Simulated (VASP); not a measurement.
## A vacancy on the Sn site in a supercell of Nb3Sn

How easily does a vacancy on the Sn site form in Nb3Sn? The host is relaxed first, then a supercell is run with and without the defect. The start is a cell from a database of measured crystal structures.

Method: r2SCAN; plane waves and PAW (Sn, Nb_pv), in the first sound run; inputs show where later runs differ, in VASP 6.6.1.

Most raw output is cut from this account.

### 1. The host crystal

The structure is cubic, space group Pm-3n (No. 223). The conventional cell has a = 5.282 Å, b = 5.282 Å, c = 5.282 Å, α = 90.00°, β = 90.00°, γ = 90.00°. Nearest to Sn lie 12 Nb at 2.95 Å. Nearest to Nb lie 2 Nb at 2.64 Å and 4 Sn at 2.95 Å. Farther neighbours are not listed.

Coordinates:

```xyz
8
Lattice="5.2821 0.0000 0.0000 0.0000 5.2821 0.0000 0.0000 0.0000 5.2821" Properties=species:S:1:pos:R:3 pbc="T T T"
Sn    2.6410    2.6410    2.6410
Sn    0.0000    0.0000    0.0000
Nb    0.0000    2.6410    1.3205
Nb    0.0000    2.6410    3.9616
Nb    2.6410    1.3205    0.0000
Nb    3.9616    0.0000    2.6410
Nb    2.6410    3.9616    0.0000
Nb    1.3205    0.0000    2.6410
```

### 2. The host at zero pressure

The later steps need the crystal at this functional's own lattice; a raised cutoff keeps the stress reliable while the cell changes.

Contents of INCAR:

```
SYSTEM = Nb3Sn
PREC = Accurate
ENCUT = 350
EDIFF = 1E-06
NELM = 120
ISMEAR = 1
SIGMA = 0.15
LREAL = .FALSE.
ALGO = Normal
METAGGA = R2SCAN
LASPH = .TRUE.
NBANDS = 45
LORBIT = 11
LWAVE = .FALSE.
LCHARG = .FALSE.
KPAR = 4
IBRION = 2
NSW = 40
ISIF = 3
EDIFFG = -0.02
POTIM = 0.4
```

Contents of POSCAR:

```
Nb3Sn
1.0
    5.2821000000      0.0000000000      0.0000000000
    0.0000000000      5.2821000000      0.0000000000
    0.0000000000      0.0000000000      5.2821000000
Sn Nb
2 6
Direct
    0.5000000000      0.5000000000      0.5000000000
    0.0000000000      0.0000000000      0.0000000000
    0.0000000000      0.5000000000      0.2500000000
    0.0000000000      0.5000000000      0.7500000000
    0.5000000000      0.2500000000      0.0000000000
    0.7500000000      0.0000000000      0.5000000000
    0.5000000000      0.7500000000      0.0000000000
    0.2500000000      0.0000000000      0.5000000000
```

Contents of KPOINTS:

```
Automatic mesh
0
Gamma
5 5 5
0 0 0
```

PAW data sets: Sn and Nb_pv (PBE family, release 64).

The run is started by

```sh
> mpirun -np 4 vasp_std
```

Wall time 2.6 min (4 MPI ranks of Intel Xeon Platinum 8488C (Sapphire Rapids), shared host); peak memory 0.83 GiB; 10 min of CPU time.

The k-mesh is coarse for a metal. The PAW data sets were made with PBE, which is usual practice but a small mismatch for other functionals. The data set Sn keeps the semicore shell frozen, which is cheaper and a little less accurate. The run keeps the 48 symmetry operations of its start, so it cannot find a distortion of lower symmetry.

Relaxation path:

| step | energy less that of the first step (eV) | largest force (eV/Å) | pressure (GPa) | volume (Å³) |
| --- | --- | --- | --- | --- |
| 1 | 0.0000 | 0.0000 | 4.32 | 147.37 |
| 2 | 0.0402 | 0.0000 | -5.33 | 156.02 |
| 3 | -0.0469 | 0.0000 | -0.03 | 150.96 |

| conventional cell, symmetrised | before | after | change |
| --- | --- | --- | --- |
| a (Å) | 5.282 | 5.325 | +0.8 % |
| b (Å) | 5.282 | 5.325 | +0.8 % |
| c (Å) | 5.282 | 5.325 | +0.8 % |
| volume (Å³/atom) | 18.42 | 18.87 | +2.4 % |

Final coordinates:

```xyz
8
Lattice="5.3246 0.0000 0.0000 0.0000 5.3246 0.0000 0.0000 0.0000 5.3246" Properties=species:S:1:pos:R:3 pbc="T T T"
Sn    2.6623    2.6623    2.6623
Sn    0.0000    0.0000    0.0000
Nb    0.0000    2.6623    1.3311
Nb    0.0000    2.6623    3.9934
Nb    2.6623    1.3311    0.0000
Nb    3.9934    0.0000    2.6623
Nb    2.6623    3.9934    0.0000
Nb    1.3311    0.0000    2.6623
```

This step gave:

```yaml
electronic_cycles: 36
electrons: 74
free_energy_toten: -199.6028 eV
energy_at_zero_smearing: -199.5901 eV
fermi_energy: 5.643 eV
metallic: yes
```

The run ended after 3 ionic steps, 0.047 eV below its first step, once forces and stress met EDIFFG = -0.02.

### 3. The perfect supercell

System of this step: Nb3Sn. It takes space group Pm-3n (No. 223, cubic). The conventional cell has a = 5.325 Å, b = 5.325 Å, c = 5.325 Å, α = 90.00°, β = 90.00°, γ = 90.00°. Nearest to Sn lie 12 Nb at 2.98 Å. Nearest to Nb lie 2 Nb at 2.66 Å and 4 Sn at 2.98 Å. Farther neighbours are not listed.

The same cell, mesh and cutoff without the defect give the energy to subtract and, in a gapped host, the band edges to count from, so that most errors cancel.

Contents of INCAR:

```
SYSTEM = Nb3Sn
PREC = Normal
ENCUT = 300
EDIFF = 1E-05
NELM = 120
ISMEAR = 1
SIGMA = 0.2
LREAL = Auto
ALGO = Normal
METAGGA = R2SCAN
LASPH = .TRUE.
NBANDS = 172
LORBIT = 11
LWAVE = .FALSE.
LCHARG = .FALSE.
KPAR = 4
```

Contents of POSCAR:

```
Nb3Sn
1.0
   -5.3245933642      5.3245933642      5.3245933642
    5.3245933642     -5.3245933642      5.3245933642
    5.3245933642      5.3245933642     -5.3245933642
Sn Nb
8 24
Direct
    0.5000000000      0.5000000000      0.5000000000
    0.0000000000      0.0000000000      0.5000000000
    0.0000000000      0.5000000000      0.0000000000
    0.5000000000      0.0000000000      0.0000000000
    0.0000000000      0.0000000000      0.0000000000
    0.5000000000      0.5000000000      0.0000000000
    0.5000000000      0.0000000000      0.5000000000
    0.0000000000      0.5000000000      0.5000000000
    0.3750000000      0.1250000000      0.2500000000
    0.8750000000      0.6250000000      0.2500000000
    0.8750000000      0.1250000000      0.7500000000
    0.3750000000      0.6250000000      0.7500000000
    0.6250000000      0.3750000000      0.2500000000
    0.1250000000      0.8750000000      0.2500000000
    0.1250000000      0.3750000000      0.7500000000
    0.6250000000      0.8750000000      0.7500000000
    0.1250000000      0.2500000000      0.3750000000
    0.6250000000      0.7500000000      0.3750000000
    0.6250000000      0.2500000000      0.8750000000
    0.1250000000      0.7500000000      0.8750000000
    0.2500000000      0.6250000000      0.3750000000
    0.7500000000      0.1250000000      0.3750000000
    0.7500000000      0.6250000000      0.8750000000
    0.2500000000      0.1250000000      0.8750000000
    0.3750000000      0.2500000000      0.6250000000
    0.8750000000      0.7500000000      0.6250000000
    0.8750000000      0.2500000000      0.1250000000
    0.3750000000      0.7500000000      0.1250000000
    0.2500000000      0.3750000000      0.1250000000
    0.7500000000      0.8750000000      0.1250000000
    0.7500000000      0.3750000000      0.6250000000
    0.2500000000      0.8750000000      0.6250000000
```

Contents of KPOINTS:

```
Automatic mesh
0
Gamma
3 3 3
0 0 0
```

The run is started by

```sh
> mpirun -np 4 vasp_std
```

Elapsed: 3.6 min, on 4 MPI ranks; peak memory 1.4 GiB.

This step gave:

* electronic cycles: 14
* electrons: 296
* free energy (TOTEN): -798.6236 eV
* energy at zero smearing: -798.5870 eV
* Fermi energy: 5.684 eV

The host is treated as a metal, as its relaxation found a gap under 0.3 eV or none, and only the neutral defect is run.

### 4. Reference Sn

This step: r2SCAN; plane waves and PAW (Sn) (VASP 6.6.1).

System of this step: Sn. The structure is tetragonal, space group I4_1/amd (No. 141). The conventional cell has a = 5.820 Å, b = 5.820 Å, c = 3.178 Å, α = 90.00°, β = 90.00°, γ = 90.00°. Sn has 6 Sn at 3.02 to 3.18 Å nearest.

The reference for Sn is its crystal, relaxed at the cutoff of the large cell.

Contents of INCAR:

```
SYSTEM = Sn
PREC = Normal
ENCUT = 300
EDIFF = 1E-05
NELM = 120
ISMEAR = 1
SIGMA = 0.1
LREAL = Auto
ALGO = Normal
METAGGA = R2SCAN
LASPH = .TRUE.
NBANDS = 10
LORBIT = 11
LWAVE = .FALSE.
LCHARG = .FALSE.
KPAR = 4
IBRION = 2
NSW = 25
ISIF = 3
EDIFFG = -0.02
POTIM = 0.4
```

Contents of POSCAR:

```
Sn
1.0
   -2.9100000000      2.9100000000      1.5888600000
    2.9100000000     -2.9100000000      1.5888600000
    2.9100000000      2.9100000000     -1.5888600000
Sn
2
Direct
    0.0000000000      0.0000000000      0.0000000000
    0.2500000000      0.7500000000      0.5000000000
```

Contents of KPOINTS:

```
Automatic mesh
0
Gamma
10 10 10
0 0 0
```

The projector-augmented-wave data sets are Sn (PBE family, release 64).

The run is started by

```sh
> mpirun -np 4 vasp_std
```

The job ended after 2.2 min (4 MPI ranks; peak memory 0.6 GiB).

The run keeps the 16 symmetry operations of its start, so it cannot find a distortion of lower symmetry.

The steps of the relaxation:

| step | energy less that of the first step (eV) | largest force (eV/Å) | pressure (GPa) | volume (Å³) |
| --- | --- | --- | --- | --- |
| 1 | 0.0000 | 0.0000 | 1.40 | 53.82 |
| 2 | -0.0063 | 0.0000 | -0.25 | 55.29 |
| 3 | -0.0064 | 0.0000 | -0.11 | 55.16 |
| 4 | -0.0072 | 0.0000 | -0.12 | 55.14 |
| 5 | -0.0076 | 0.0000 | -0.05 | 55.10 |
| 6 | -0.0080 | 0.0000 | -0.11 | 55.12 |
| 7 | -0.0080 | 0.0000 | -0.10 | 55.11 |
| 8 | -0.0081 | 0.0000 | -0.11 | 55.12 |
| 9 | -0.0081 | 0.0000 | -0.14 | 55.12 |
| 10 | -0.0081 | 0.0000 | -0.14 | 55.12 |
| 11 | -0.0080 | 0.0000 | 0.15 | 54.91 |
| 12 | -0.0081 | 0.0000 | 0.03 | 55.05 |

| conventional cell, symmetrised | before | after | change |
| --- | --- | --- | --- |
| a (Å) | 5.820 | 5.906 | +1.5 % |
| b (Å) | 5.820 | 5.906 | +1.5 % |
| c (Å) | 3.178 | 3.157 | -0.7 % |
| volume (Å³/atom) | 26.91 | 27.53 | +2.3 % |

Final coordinates:

```
Sn
1.0
    -2.95284    2.95284    1.57851
     2.95284   -2.95284    1.57851
     2.95284    2.95284   -1.57851
Sn
2
Direct
  0.00000 0.00000 0.00000
  0.25000 0.75000 0.50000
```

This step gave:

| Property | Result |
| --- | --- |
| electronic cycles | 49 |
| electrons | 8 |
| free energy (TOTEN) | -49.26 eV |
| energy at zero smearing | -49.26 eV |
| Fermi energy | 5.097 eV |

The run ended after 12 ionic steps, 0.008 eV below its first step, once forces and stress met EDIFFG = -0.02.

Energy at zero smearing: -49.25781 eV.

### 5. Reference Nb

This step: r2SCAN; plane waves and PAW (Nb_pv) (VASP 6.6.1).

System of this step: Nb. Symmetry: Im-3m, No. 229, cubic system. The conventional cell has a = 3.300 Å, b = 3.300 Å, c = 3.300 Å, α = 90.00°, β = 90.00°, γ = 90.00°. Nearest to Nb lie 8 Nb at 2.86 Å.

Nb is not exchanged here; its energy serves the host's formation enthalpy.

Changes to INCAR since step 4:

```diff
@@ -1,2 +1,2 @@
-SYSTEM = Sn
+SYSTEM = Nb
 PREC = Normal
@@ -11,3 +11,3 @@
 LASPH = .TRUE.
-NBANDS = 10
+NBANDS = 11
 LORBIT = 11
```

Contents of POSCAR:

```
Nb
1.0
   -1.6500000000      1.6500000000      1.6500000000
    1.6500000000     -1.6500000000      1.6500000000
    1.6500000000      1.6500000000     -1.6500000000
Nb
1
Direct
    0.0000000000      0.0000000000      0.0000000000
```

Contents of KPOINTS:

```
Automatic mesh
0
Gamma
11 11 11
0 0 0
```

PAW data sets: Nb_pv (PBE family, release 64).

The run is started by

```sh
> mpirun -np 4 vasp_std
```

It took 13 s on 4 MPI ranks; peak memory 0.41 GiB; 49 s of CPU time.

This run has no spin polarisation. Its electron count is odd, so without a moment it is a metal by construction.

Relaxation path:

| step | energy less that of the first step (eV) | largest force (eV/Å) | pressure (GPa) | volume (Å³) |
| --- | --- | --- | --- | --- |
| 1 | 0.0000 | 0.0000 | 3.74 | 17.97 |
| 2 | 0.0055 | 0.0000 | -5.27 | 18.86 |
| 3 | -0.0038 | 0.0000 | -0.10 | 18.31 |

| conventional cell, symmetrised | before | after | change |
| --- | --- | --- | --- |
| a (Å) | 3.300 | 3.321 | +0.6 % |
| b (Å) | 3.300 | 3.321 | +0.6 % |
| c (Å) | 3.300 | 3.321 | +0.6 % |
| volume (Å³/atom) | 17.97 | 18.31 | +1.9 % |

The relaxed structure:

```xyz
1
Lattice="-1.6603 1.6603 1.6603 1.6603 -1.6603 1.6603 1.6603 1.6603 -1.6603" Properties=species:S:1:pos:R:3 pbc="T T T"
Nb    0.0000    0.0000    0.0000
```

Numbers from this step:

```yaml
electronic_cycles: 24
electrons: 11
free_energy_toten: -24.71 eV
fermi_energy: 4.775 eV
```

The run ended after 3 ionic steps, 0.004 eV below its first step, once forces and stress met EDIFFG = -0.02.

Energy at zero smearing: -24.71165 eV.

### 6. Relaxing the defect

This step: r2SCAN; plane waves and PAW (Sn, Nb_pv) (VASP 6.6.1).

System of this step: Nb24Sn7. The cell holds 31 atoms: 7 Sn and 24 Nb. Cell: a = 9.222 Å, b = 9.222 Å, c = 9.222 Å, α = 109.5°, β = 109.5°, γ = 109.5°. It derives from Nb3Sn. Nearest the centre at fractional (0.500, 0.500, 0.500): Nb17 at 2.98 Å, Nb8 at 2.98 Å, Nb11 at 2.98 Å, Nb15 at 2.98 Å, Nb16 at 2.98 Å, Nb24 at 2.98 Å, Nb20 at 2.98 Å, Nb12 at 2.98 Å.

The host is treated as a metal, since its gap is under 0.3 eV or closed. The run keeps 24 symmetry operations, which cuts the number of k-points but bars distortions that break them. The atoms relax at the host's fixed cell.

Contents of INCAR:

```
SYSTEM = Nb24Sn7
PREC = Normal
ENCUT = 300
EDIFF = 1E-05
NELM = 120
ISMEAR = 1
SIGMA = 0.2
LREAL = Auto
ALGO = Normal
METAGGA = R2SCAN
LASPH = .TRUE.
NBANDS = 172
LORBIT = 11
LWAVE = .FALSE.
LCHARG = .TRUE.
KPAR = 4
IBRION = 2
NSW = 50
ISIF = 2
EDIFFG = -0.03
POTIM = 0.4
MAXMIX = 40
ISYM = 2
```

Contents of POSCAR:

```
Nb24Sn7
1.0
   -5.3245933642      5.3245933642      5.3245933642
    5.3245933642     -5.3245933642      5.3245933642
    5.3245933642      5.3245933642     -5.3245933642
Sn Nb
7 24
Direct
    0.0000000000      0.0000000000      0.5000000000
    0.0000000000      0.5000000000      0.0000000000
    0.5000000000      0.0000000000      0.0000000000
    0.0000000000      0.0000000000      0.0000000000
    0.5000000000      0.5000000000      0.0000000000
    0.5000000000      0.0000000000      0.5000000000
    0.0000000000      0.5000000000      0.5000000000
    0.3750000000      0.1250000000      0.2500000000
    0.8750000000      0.6250000000      0.2500000000
    0.8750000000      0.1250000000      0.7500000000
    0.3750000000      0.6250000000      0.7500000000
    0.6250000000      0.3750000000      0.2500000000
    0.1250000000      0.8750000000      0.2500000000
    0.1250000000      0.3750000000      0.7500000000
    0.6250000000      0.8750000000      0.7500000000
    0.1250000000      0.2500000000      0.3750000000
    0.6250000000      0.7500000000      0.3750000000
    0.6250000000      0.2500000000      0.8750000000
    0.1250000000      0.7500000000      0.8750000000
    0.2500000000      0.6250000000      0.3750000000
    0.7500000000      0.1250000000      0.3750000000
    0.7500000000      0.6250000000      0.8750000000
    0.2500000000      0.1250000000      0.8750000000
    0.3750000000      0.2500000000      0.6250000000
    0.8750000000      0.7500000000      0.6250000000
    0.8750000000      0.2500000000      0.1250000000
    0.3750000000      0.7500000000      0.1250000000
    0.2500000000      0.3750000000      0.1250000000
    0.7500000000      0.8750000000      0.1250000000
    0.7500000000      0.3750000000      0.6250000000
    0.2500000000      0.8750000000      0.6250000000
```

Contents of KPOINTS:

```
Automatic mesh
0
Gamma
3 3 3
0 0 0
```

Potentials, in the order of the species: Sn and Nb_pv (PBE family, release 64).

The run is started by

```sh
> mpirun -np 4 vasp_std
```

It took 19 min on 4 MPI ranks; peak memory 1.5 GiB.

The run keeps the 24 symmetry operations of its start, so it cannot find a distortion of lower symmetry.

Step by step:

| step | energy less that of the first step (eV) | largest force (eV/Å) |
| --- | --- | --- |
| 1 | 0.0000 | 0.2206 |
| 2 | -0.0262 | 0.1180 |
| 3 | -0.0430 | 0.0817 |
| 4 | -0.0430 | 0.0754 |
| 5 | -0.0480 | 0.0575 |
| 6 | -0.0508 | 0.0347 |
| 7 | -0.0515 | 0.0592 |
| 8 | -0.0520 | 0.0418 |
| 9 | -0.0520 | 0.0445 |
| 10 | -0.0532 | 0.0156 |

The atoms that moved most (Å):

| atom | dx | dy | dz | length |
| --- | --- | --- | --- | --- |
| Nb24 | 0.000 | -0.008 | 0.032 | 0.033 |
| Nb12 | 0.032 | 0.000 | -0.008 | 0.033 |
| Nb20 | -0.008 | 0.032 | 0.000 | 0.033 |
| Nb17 | 0.000 | 0.008 | -0.032 | 0.033 |
| Nb30 | 0.008 | -0.032 | 0.000 | 0.033 |
| Nb11 | -0.032 | 0.000 | 0.008 | 0.033 |
| Nb8 | 0.032 | 0.000 | 0.008 | 0.033 |
| Nb16 | 0.000 | 0.008 | 0.032 | 0.033 |

The relaxed structure:

```xyz
31
Lattice="-5.3246 5.3246 5.3246 5.3246 -5.3246 5.3246 5.3246 5.3246 -5.3246" Properties=species:S:1:pos:R:3 pbc="T T T"
Sn    2.6623    2.6623   -2.6623
Sn    2.6623   -2.6623    2.6623
Sn   -2.6623    2.6623    2.6623
Sn    0.0000    0.0000    0.0000
Sn    0.0000    0.0000    5.3246
Sn    0.0000    5.3246    0.0000
Sn    5.3246    0.0000    0.0000
Nb    0.0316    2.6623    1.3390
Nb   -0.0050    2.6623    6.6378
Nb    0.0050    7.9869    1.3132
Nb    5.2930    2.6623    1.3390
Nb    0.0316    2.6623    3.9856
Nb    5.3196   -2.6623    4.0114
Nb    5.3296    2.6623   -1.3132
Nb    5.2930    2.6623    3.9856
Nb    2.6623    1.3390    0.0316
Nb    2.6623    1.3390    5.2930
Nb    2.6623    6.6378   -0.0050
Nb    7.9869    1.3132    0.0050
Nb    3.9856    0.0316    2.6623
Nb   -1.3132    5.3296    2.6623
Nb    3.9856    5.2930    2.6623
Nb    4.0114    5.3196   -2.6623
Nb    2.6623    3.9856    0.0316
Nb    2.6623    3.9856    5.2930
Nb   -2.6623    4.0114    5.3196
Nb    2.6623   -1.3132    5.3296
Nb    1.3390    0.0316    2.6623
Nb    1.3132    0.0050    7.9869
Nb    1.3390    5.2930    2.6623
Nb    6.6378   -0.0050    2.6623
```

This step gave:

| Quantity | Value |
| --- | --- |
| electronic cycles | 71 |
| electrons | 292 |
| free energy (TOTEN) | -769.1610 eV |
| energy at zero smearing | -769.1416 eV |
| Fermi energy | 5.349 eV |

Valence density in the ac plane at fractional y = 0.500, through the centre, with atoms of Sn within 0.45 Å of it. It is the smooth field of the valence electrons, not physical close to the nuclei.

Ten even steps from '0' (-0.13 e/Å³) to '9' (0.74 e/Å³), each cell a mean:
```
12443333344211244333334431
34433333344333443333334433
44334554444444433455434444
33347875444443334787544444
33469975444333346897544333
33457766654333345776665433
33345568985333334456886433
33344468974332223346996433
44444456653222222235764334
44444344432222222234443344
12444333322211122233333443
01343333322111122233334431
12443333222111122233334431
34433443222111222334334433
44334554322222223455434444
33347875322222234787544444
33458975433333346997544433
33456766654333346776665433
33344568975333344556897533
33334468974333334446897433
44444456643344444445664334
44444344433444444434443344
12344333334432244433333443
01343333344310134333334431
```
Columns run along a (9.2 Å), rows up along c (9.2 Å). Atoms in or near the plane, at fractional coordinates: Sn at (0.00, 0.00), Sn at (0.50, 0.00), Sn at (0.00, 0.50).

The run ended after 10 ionic steps, 0.053 eV below its first step, once the forces on the free atoms met EDIFFG = -0.03.

The 12 first neighbours (Nb) lie 2.98 Å from the site in the perfect crystal and 2.94 Å on average after the relaxation (-1.1 %).

### 7. Formation energies

This step: point defect, r2SCAN; plane waves and PAW (VASP 6.6.1).

This step runs nothing: it gathers the runs above.

Numbers from this step:

```yaml
formation_energy_of_the_neutral_defect: 4.816 eV
host_formation_enthalpy: -0.2649 eV/atom
```

Formation energy:

| formation energy (eV) | largest move (Å) |
| --- | --- |
| 4.816 | 0.03255 |

E_f is E(defect cell) less E(perfect cell), corrected for the atoms exchanged with their references.

References, in eV an atom: Sn -24.629 (crystal I4_1/amd) and Nb -24.712 (crystal Im-3m). They were run at the supercell's cutoff and functional, without U, and count each element from its own phase.

### 8. Summary of results

```
formation energy at charge 0 : 4.816 eV
host formation enthalpy      : -0.265 eV/atom
```

A vacancy on the Sn site costs 4.82 eV, with every exchanged atom at the energy of its element. The 12 first neighbours (Nb) lie 2.98 Å from the site in the perfect crystal and 2.94 Å on average after the relaxation (-1.1 %). With metallic smearing the value can move by tenths of an eV with the k mesh. The supercell of 32 atoms is small, so interactions between images remain.

[Lines on the potential files, build, host, timing and source positions are cut from VASP's logs without a mark.]

[Logs are printed without paths, hosts, clocks, repeated set-up lines and the standing remarks that a program may print on its own settings, such as how far it seeks lower states.]

[Hosts, paths, dates, database ids (printed as entryN), source tags and the programs' standing remarks are cut or masked in the printed files.]

[Runs that stopped without an error message from VASP are left out.]

[In band tables of VASP the shares of atoms and orbitals are scaled to a sum of 1 inside the atoms' spheres.]
